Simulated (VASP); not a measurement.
# Si31O (a cell with a defect) in VASP: electric field gradients with HSE06

Aim: the electric field gradients of Si31O (a cell with a defect) with HSE06.

Program: VASP 6.6.1. These are calculated values, not measurements. Logs are shortened: lines on timing, memory, paths and dates and some standing lists are left out, and cuts for length are marked.

**1. The cell of the first run**

The cell holds a defect, 32 atoms: a = 9.474 Å, b = 9.474 Å, c = 9.474 Å, α = 109.47°, β = 109.47°, γ = 109.47°.

**2. Electric field gradients, HSE06, collinear spin**

POSCAR reads:

```
Si31O
1.0
   -5.4697269702      5.4697269702      5.4697269702
    5.4697269702     -5.4697269702      5.4697269702
    5.4697269702      5.4697269702     -5.4697269702
Si O
31 1
Direct
    0.0033074074      0.0012764247      0.2484482288
    0.0033144293      0.2491707995      0.0006658846
   -0.0100528842      0.4948674353      0.7420684759
   -0.0100862255      0.7427540337      0.4942373460
    0.2332908590     -0.0162672561     -0.0168916533
    0.2469144283      0.2481585957      0.7431734444
    0.2811614921      0.5229365742      0.5221951794
    0.2468600919      0.7438049364      0.2474768632
    0.4966902196      0.0039944374      0.7475864664
    0.4967005053      0.2525557643      0.4810723349
    0.4966452303      0.4817369363      0.2517794417
    0.4966886369      0.7482207502      0.0032767531
    0.7464856366     -0.0063110435      0.4972823163
    0.7604424587      0.2474988544      0.2468764744
    0.7464290350      0.4978902327     -0.0069906332
    0.7112688789      0.7375405132      0.7368070296
   -0.0033506127     -0.0043552870      0.4949030882
    0.0253818120      0.2654288250      0.2647818595
   -0.0033531245      0.4955663511     -0.0050321201
   -0.0320792495      0.7369600112      0.7363121031
    0.2492398046     -0.0062374740      0.2430370771
    0.2492229317      0.2436493929     -0.0068934746
    0.2450332064      0.5012524438      0.7499439988
    0.2449858425      0.7506752961      0.5006137067
    0.4968989572     -0.0007090910     -0.0013864593
    0.4966906982      0.2515308708      0.7349319067
    0.4966812151      0.7356395853      0.2508789648
    0.7480975680      0.0018914549      0.7519960119
    0.7442338101      0.2413605428      0.4906789353
    0.7442033613      0.4912894168      0.2407222560
    0.7480546708      0.7525827432      0.0011344938
    0.4960777192      0.5936610995      0.5926926239
```

INCAR.step1 reads:

```
PREC = Accurate
ENCUT = 520
ISMEAR = -1
SIGMA = 0.01
LREAL = F
LASPH = T
NELM = 200
ALGO = Normal
ISIF = 2
LWAVE = T
LCHARG = F
ISPIN = 2
MAGMOM = 0.01 0.01 0.01 0.01 0.04 0.01 0.02 0.01 0.02 0.16 0.16 0.02 0.01 0.03 0.01 0.03 0.02 0.02 0.02 0.02 0 0 0 0 0.06 0.02 0.02 0 0 0 0 0.01
LORBIT = 11
NUPDOWN = 2.0
GGA = PE
EDIFF = 1E-5
NELECT = 132.0
NBANDS = 91
GGA_COMPAT = F
```

INCAR.step2 reads:

```
PREC = Accurate
ENCUT = 520
EDIFF = 1E-8
ISMEAR = -1
SIGMA = 0.01
LREAL = F
LASPH = T
NELM = 200
ALGO = Normal
ISIF = 2
LWAVE = F
LCHARG = F
ISPIN = 2
MAGMOM = 0.01 0.01 0.01 0.01 0.04 0.01 0.02 0.01 0.02 0.16 0.16 0.02 0.01 0.03 0.01 0.03 0.02 0.02 0.02 0.02 0 0 0 0 0.06 0.02 0.02 0 0 0 0 0.01
LORBIT = 11
NUPDOWN = 2.0
GGA = PE
LHFCALC = T
HFSCREEN = 0.2079
PRECFOCK = Fast
LEFG = T
ISTART = 1
NELECT = 132.0
NBANDS = 91
GGA_COMPAT = F
```

KPOINTS reads:

```
Automatic mesh
0
Gamma
  1 1 1
  0.25 0.25 0.25
```

Potentials or basis: VASP PAW PBE potentials, release 64 (Si, O).

On the command line:

```bash
cat potpaw_PBE.64/Si/POTCAR potpaw_PBE.64/O/POTCAR > POTCAR
cp INCAR.step1 INCAR
mpirun -np 1 vasp_std > vasp.out
cp INCAR.step2 INCAR
mpirun -np 1 vasp_std > vasp.out
```

OUTCAR:

```text
PREC = Accurate
   ENCUT = 520
   EDIFF = 1E-8
   ISMEAR = -1
   LREAL = F
   LASPH = T
   NELM = 200
   ISIF = 2
   ISPIN = 2
   LORBIT = 11
   NUPDOWN = 2.0
   GGA = PE
   LHFCALC = T
   HFSCREEN = 0.2079
   PRECFOCK = Fast
   ISTART = 1
   NELECT = 132.0

 ion  position               nearest neighbor table
   1  0.003  0.001  0.248-  21 2.37  31 2.37  17 2.37  18 2.39
   2  0.003  0.249  0.001-  22 2.37  28 2.37  19 2.37  18 2.39
   3  0.990  0.495  0.742-  29 2.37  23 2.37  19 2.37  20 2.39
   4  0.990  0.743  0.494-  30 2.37  24 2.37  17 2.37  20 2.39
   5  0.233  0.984  0.983-  21 2.38  22 2.38  20 2.40  25 2.40
   6  0.247  0.248  0.743-  17 2.37  22 2.38  23 2.38  26 2.38
   7  0.281  0.523  0.522-  32 1.71  24 2.36  23 2.36  18 2.43
   8  0.247  0.744  0.247-  19 2.37  21 2.38  24 2.38  27 2.38
   9  0.497  0.004  0.748-  28 2.38  24 2.38  26 2.39  25 2.39
  10  0.497  0.253  0.481-  29 2.36  21 2.36  26 2.41
  11  0.497  0.482  0.252-  30 2.36  22 2.36  27 2.41
  12  0.497  0.748  0.003-  31 2.37  23 2.38  27 2.39  25 2.39
  13  0.746  0.994  0.497-  17 2.37  29 2.37  28 2.38  27 2.38
  14  0.760  0.247  0.247-  29 2.38  30 2.38  18 2.40  25 2.40
  15  0.746  0.498  0.993-  19 2.37  30 2.38  31 2.38  26 2.38
  16  0.711  0.738  0.737-  32 1.71  28 2.36  31 2.36  20 2.43
  17  0.997  0.996  0.495-  13 2.37   6 2.37   4 2.37   1 2.37
[... 12 lines left out ...]
  30  0.744  0.491  0.241-  11 2.36   4 2.37  15 2.38  14 2.38
  31  0.748  0.753  0.001-  16 2.36   1 2.37  12 2.37  15 2.38
  32  0.496  0.594  0.593-   7 1.71  16 1.71

  LATTYP: Found a body centered cubic cell.
 ALAT       =    10.9394539404

  Lattice vectors:

 A1 = (  -5.4697269702,   5.4697269702,   5.4697269702)
 A2 = (   5.4697269702,  -5.4697269702,   5.4697269702)
 A3 = (   5.4697269702,   5.4697269702,  -5.4697269702)

Analysis of symmetry for initial positions (statically):
=====================================================================
 Subroutine PRICEL returns:
 Original cell was already a primitive cell.

 Routine SETGRP: Setting up the symmetry group for a
 body centered cubic supercell.

 Subroutine GETGRP returns: Found  1 space group operations
 (whereof  1 operations were pure point group operations)
 out of a pool of 48 trial point group operations.

The static configuration has the point symmetry C_1 .
[... 411 lines left out ...]
     5.469726970  5.469726970 -5.469726970     0.091412241  0.091412241  0.000000000

 POSITION                                       TOTAL-FORCE (eV/Angst)
 -----------------------------------------------------------------------------------
      1.34784      1.37005     -1.33387         0.003711      0.001801      0.002854
      1.34841     -1.34113      1.37738         0.000631      0.005417      0.002629
      1.35096      6.76686      4.06262        -0.000299     -0.005030     -0.001694
      1.35145      4.05524      6.77388        -0.002093     -0.003391     -0.005230
      9.48205      1.27262      1.27945         0.045550      0.015364      0.016383
      4.07176      4.05815     -1.35704         0.006570      0.005450     -0.021789
[... 24 lines left out ...]
      0.03097     -0.01856      8.20187        -0.001933     -0.016336     -0.015529
      3.77562      2.70811      2.71871         0.269129     -0.000158     -0.004430
 -----------------------------------------------------------------------------------
    total drift:                               -0.000343      0.000030     -0.000111

  FREE ENERGIE OF THE ION-ELECTRON SYSTEM (eV)
  ---------------------------------------------------
  free  energy   TOTEN  =      -187.5902352259 eV

  energy  without entropy=     -187.5902352259  energy(sigma->0) =     -187.59023523

 Electric field gradients (V/A^2)
---------------------------------------------------------------------
 ion       V_xx      V_yy      V_zz      V_xy      V_xz      V_yz
---------------------------------------------------------------------
   1       0.876     2.780    -3.656     5.288     1.555    -0.202
   2       0.879    -3.660     2.780     1.532     5.238    -0.153
   3       0.850    -3.664     2.814    -1.489    -5.285     0.004
   4       0.853     2.816    -3.668    -5.255    -1.459     0.040
   5     -10.065     5.033     5.032     0.949     0.996     7.763
   6       1.197     2.547    -3.744     2.653     1.613    -0.133
[... 24 lines left out ...]
  31       1.397    -2.840     1.442    -6.092     4.470     3.799
  32     -52.615    26.309    26.306    -0.010    -0.211    92.972
---------------------------------------------------------------------

 Electric field gradients after diagonalization (V/A^2)
 (convention: |V_zz| > |V_xx| > |V_yy|)
----------------------------------------------------------------------
 ion       V_xx      V_yy      V_zz     asymmetry (V_yy - V_xx)/ V_zz
----------------------------------------------------------------------
   1      -4.955    -2.312     7.267       0.364
   2      -4.887    -2.336     7.223       0.353
   3      -4.788    -2.504     7.292       0.313
   4      -4.732    -2.534     7.266       0.302
   5     -10.147    -2.730    12.878       0.576
   6      -4.357    -0.348     4.706       0.852
[... 24 lines left out ...]
  31       6.500     3.523   -10.023       0.297
  32     -66.666   -52.613   119.279       0.118
----------------------------------------------------------------------

           NMR quadrupolar parameters

 Cq : quadrupolar parameter    Cq=e*Q*V_zz/h
 eta: asymmetry parameters     (V_yy - V_xx)/ V_zz
 Q  : nuclear electric quadrupole moment in mb (millibarn)
----------------------------------------------------------------------
 ion       Cq(MHz)       eta       Q (mb)
----------------------------------------------------------------------
   1       0.018       0.364       1.000
   2       0.017       0.353       1.000
   3       0.018       0.313       1.000
   4       0.018       0.302       1.000
   5       0.031       0.576       1.000
   6       0.011       0.852       1.000
[... 24 lines left out ...]
  31      -0.024       0.297       1.000
  32       0.288       0.118       1.000
----------------------------------------------------------------------

 total charge

# of ion       s       p       d       tot
------------------------------------------
    1        0.754   0.962   0.000   1.716
    2        0.754   0.962   0.000   1.716
    3        0.754   0.962   0.000   1.717
    4        0.754   0.962   0.000   1.717
    5        0.765   0.936   0.000   1.702
    6        0.756   0.961   0.000   1.717
[... 24 lines left out ...]
   31        0.754   0.973   0.000   1.728
   32        1.578   3.574   0.000   5.152
--------------------------------------------------
tot         25.104  32.968   0.000  58.072

 magnetization (x)

# of ion       s       p       d       tot
------------------------------------------
    1        0.001   0.002   0.000   0.004
    2        0.001   0.002   0.000   0.004
    3        0.001   0.002   0.000   0.004
    4        0.001   0.002   0.000   0.004
    5        0.017   0.011   0.000   0.028
    6        0.002   0.009   0.000   0.011
[... 24 lines left out ...]
   31       -0.001   0.001   0.000   0.000
   32        0.009   0.002   0.000   0.012
--------------------------------------------------
tot          0.260   0.442   0.000   0.702
```

OUTCAR.step1:

```text
PREC = Accurate
   ENCUT = 520
   ISMEAR = -1
   LREAL = F
   LASPH = T
   NELM = 200
   ISIF = 2
   ISPIN = 2
[... 544 lines left out ...]
   31        0.744   0.953   0.000   1.698
   32        1.575   3.544   0.000   5.119
--------------------------------------------------
tot         24.800  32.380   0.000  57.180

 magnetization (x)

# of ion       s       p       d       tot
------------------------------------------
    1        0.002   0.003   0.000   0.005
    2        0.002   0.004   0.000   0.005
    3        0.002   0.003   0.000   0.005
    4        0.002   0.003   0.000   0.005
    5        0.015   0.012   0.000   0.027
    6        0.002   0.010   0.000   0.012
[... 24 lines left out ...]
   31       -0.000   0.002   0.000   0.002
   32        0.009   0.001   0.000   0.010
--------------------------------------------------
tot          0.237   0.444   0.000   0.681
```

OSZICAR.step1:

```text
N       E                     dE             d eps       ncg     rms          rms(c)
DAV:   1     0.377859794967E+03    0.37786E+03   -0.50478E+04   364   0.120E+03
DAV:   2    -0.123299628900E+03   -0.50116E+03   -0.47348E+03   434   0.184E+02
DAV:   3    -0.162902677388E+03   -0.39603E+02   -0.38483E+02   456   0.464E+01
DAV:   4    -0.163941459193E+03   -0.10388E+01   -0.10316E+01   432   0.891E+00
DAV:   5    -0.163967741653E+03   -0.26282E-01   -0.26224E-01   440   0.136E+00    0.204E+01
DAV:   6    -0.159967683676E+03    0.40001E+01   -0.86691E+00   472   0.958E+00    0.123E+01
DAV:   7    -0.159444761132E+03    0.52292E+00   -0.36689E+00   400   0.458E+00    0.470E+00
DAV:   8    -0.159382404304E+03    0.62357E-01   -0.95673E-01   496   0.321E+00    0.168E+00
DAV:   9    -0.159351479267E+03    0.30925E-01   -0.20642E-01   448   0.156E+00    0.724E-01
DAV:  10    -0.159366529027E+03   -0.15050E-01   -0.18691E-01   448   0.102E+00    0.652E-01
DAV:  11    -0.159362974582E+03    0.35544E-02   -0.17526E-02   432   0.452E-01    0.362E-01
DAV:  12    -0.159363920573E+03   -0.94599E-03   -0.19762E-02   432   0.349E-01    0.876E-02
DAV:  13    -0.159364104829E+03   -0.18426E-03   -0.12221E-03   408   0.105E-01    0.537E-02
DAV:  14    -0.159364159348E+03   -0.54519E-04   -0.11281E-04   400   0.277E-02    0.319E-02
DAV:  15    -0.159364181194E+03   -0.21846E-04   -0.26975E-05   344   0.157E-02    0.242E-02
DAV:  16    -0.159364172860E+03    0.83339E-05   -0.12458E-05   280   0.147E-02
   1 F= -.15936417E+03 E0= -.15936417E+03  d E =-.118175E-08  mag=     2.0000
```

It took 1.5 h on 1 thread of Intel Xeon 8259CL, shared host; peak memory 1.2 GiB.

What came out:

```
Free energy                                           : -187.5902 eV
Largest force                                         : 0.347 eV/Å
Net moment                                            : 2.00 μB per cell
Site moments                                          : Si +0.00, +0.03, +0.01, +0.05, +0.15, +0.06, +0.02 (each value once); O +0.01 μB
Largest electric field gradient by atom               : Si +7.3, +7.2, +12.9, +4.7, +34.5, +4.6, +5.0, +12.7, +12.8, +34.6, -6.4, -10.6, -10.8, -8.7, -9.9, -13.3, -7.2, -10.1, -8.6, -10.0 (each value once); O +119.3 V/Å²
Valence electrons inside the program's atomic spheres : Si 1.72, 1.70, 1.64, 1.71, 1.68, 1.69, 1.73 (each value once); O 5.15
```

Forces in eV/Å, atoms in the order of the input:
```
Si   0.004  0.002  0.003
Si   0.001  0.005  0.003
Si   0.000 -0.005 -0.002
Si  -0.002 -0.003 -0.005
Si   0.046  0.015  0.016
Si   0.007  0.005 -0.022
Si  -0.042  0.244  0.243
Si   0.009 -0.019  0.007
Si   0.016 -0.002  0.002
Si  -0.088  0.088 -0.089
Si  -0.088 -0.086  0.089
Si   0.020  0.002 -0.002
Si   0.005 -0.008  0.018
Si   0.040 -0.018 -0.017
Si   0.005  0.021 -0.005
Si  -0.039 -0.237 -0.240
Si   0.005 -0.001  0.001
Si  -0.049  0.000  0.001
Si   0.006  0.000 -0.002
Si  -0.049 -0.002 -0.002
Si  -0.020 -0.017 -0.006
Si  -0.020 -0.010 -0.018
Si  -0.003  0.018  0.017
Si  -0.005  0.018  0.019
Si   0.001  0.002  0.000
Si   0.012  0.010 -0.010
Si   0.011 -0.010  0.011
Si  -0.003 -0.017 -0.016
Si  -0.021  0.004  0.016
Si  -0.021  0.016  0.008
Si  -0.002 -0.016 -0.016
O    0.269  0.000 -0.004
```

Electric field gradients, principal values (V/Å²):
| atom | least | middle | greatest (by size) |
| --- | --- | --- | --- |
| 1 Si | -2.312 | -4.955 | 7.267 |
| 2 Si | -2.336 | -4.887 | 7.223 |
| 3 Si | -2.504 | -4.788 | 7.292 |
| 4 Si | -2.534 | -4.732 | 7.266 |
| 5 Si | -2.730 | -10.147 | 12.878 |
| 6 Si | -0.348 | -4.357 | 4.706 |
| 7 Si | -11.210 | -23.315 | 34.524 |
| 8 Si | -0.318 | -4.321 | 4.639 |
| 9 Si | -1.200 | -3.770 | 4.970 |
| 10 Si | -1.113 | -11.609 | 12.722 |
| 11 Si | -1.084 | -11.701 | 12.785 |
| 12 Si | -1.261 | -3.775 | 5.037 |
| 13 Si | -0.386 | -4.287 | 4.674 |
| 14 Si | -2.839 | -10.023 | 12.862 |
| 15 Si | -0.408 | -4.338 | 4.746 |
| 16 Si | -11.524 | -23.065 | 34.589 |
| 17 Si | 2.081 | 4.339 | -6.420 |
| 18 Si | 0.083 | 10.520 | -10.603 |
| 19 Si | 2.077 | 4.339 | -6.416 |
| 20 Si | 0.174 | 10.633 | -10.807 |
| 21 Si | 2.340 | 6.330 | -8.670 |
| 22 Si | 2.323 | 6.385 | -8.708 |
| 23 Si | 3.416 | 6.499 | -9.915 |
| 24 Si | 3.412 | 6.517 | -9.930 |
| 25 Si | 2.834 | 10.437 | -13.271 |
| 26 Si | 1.469 | 5.713 | -7.182 |
| 27 Si | 1.433 | 5.737 | -7.170 |
| 28 Si | 3.530 | 6.526 | -10.056 |
| 29 Si | 2.351 | 6.281 | -8.632 |
| 30 Si | 2.330 | 6.339 | -8.669 |
| 31 Si | 3.523 | 6.500 | -10.023 |
| 32 O | -52.613 | -66.666 | 119.279 |

Caveat: the k points lie up to 0.81 Å⁻¹ apart, too coarse for converged energies, forces and pressures; the cell carries a net charge on a neutralising background, which shifts energy and pressure; the moment is held away from its start; without QUAD_EFG the Cq values of the log hold for a quadrupole moment of 1 mb, not for the nuclei; the PAW data sets were made with another functional, which shifts forces and pressure a little; the total moment is fixed, so each spin has its own Fermi level and the state may be an excited one.
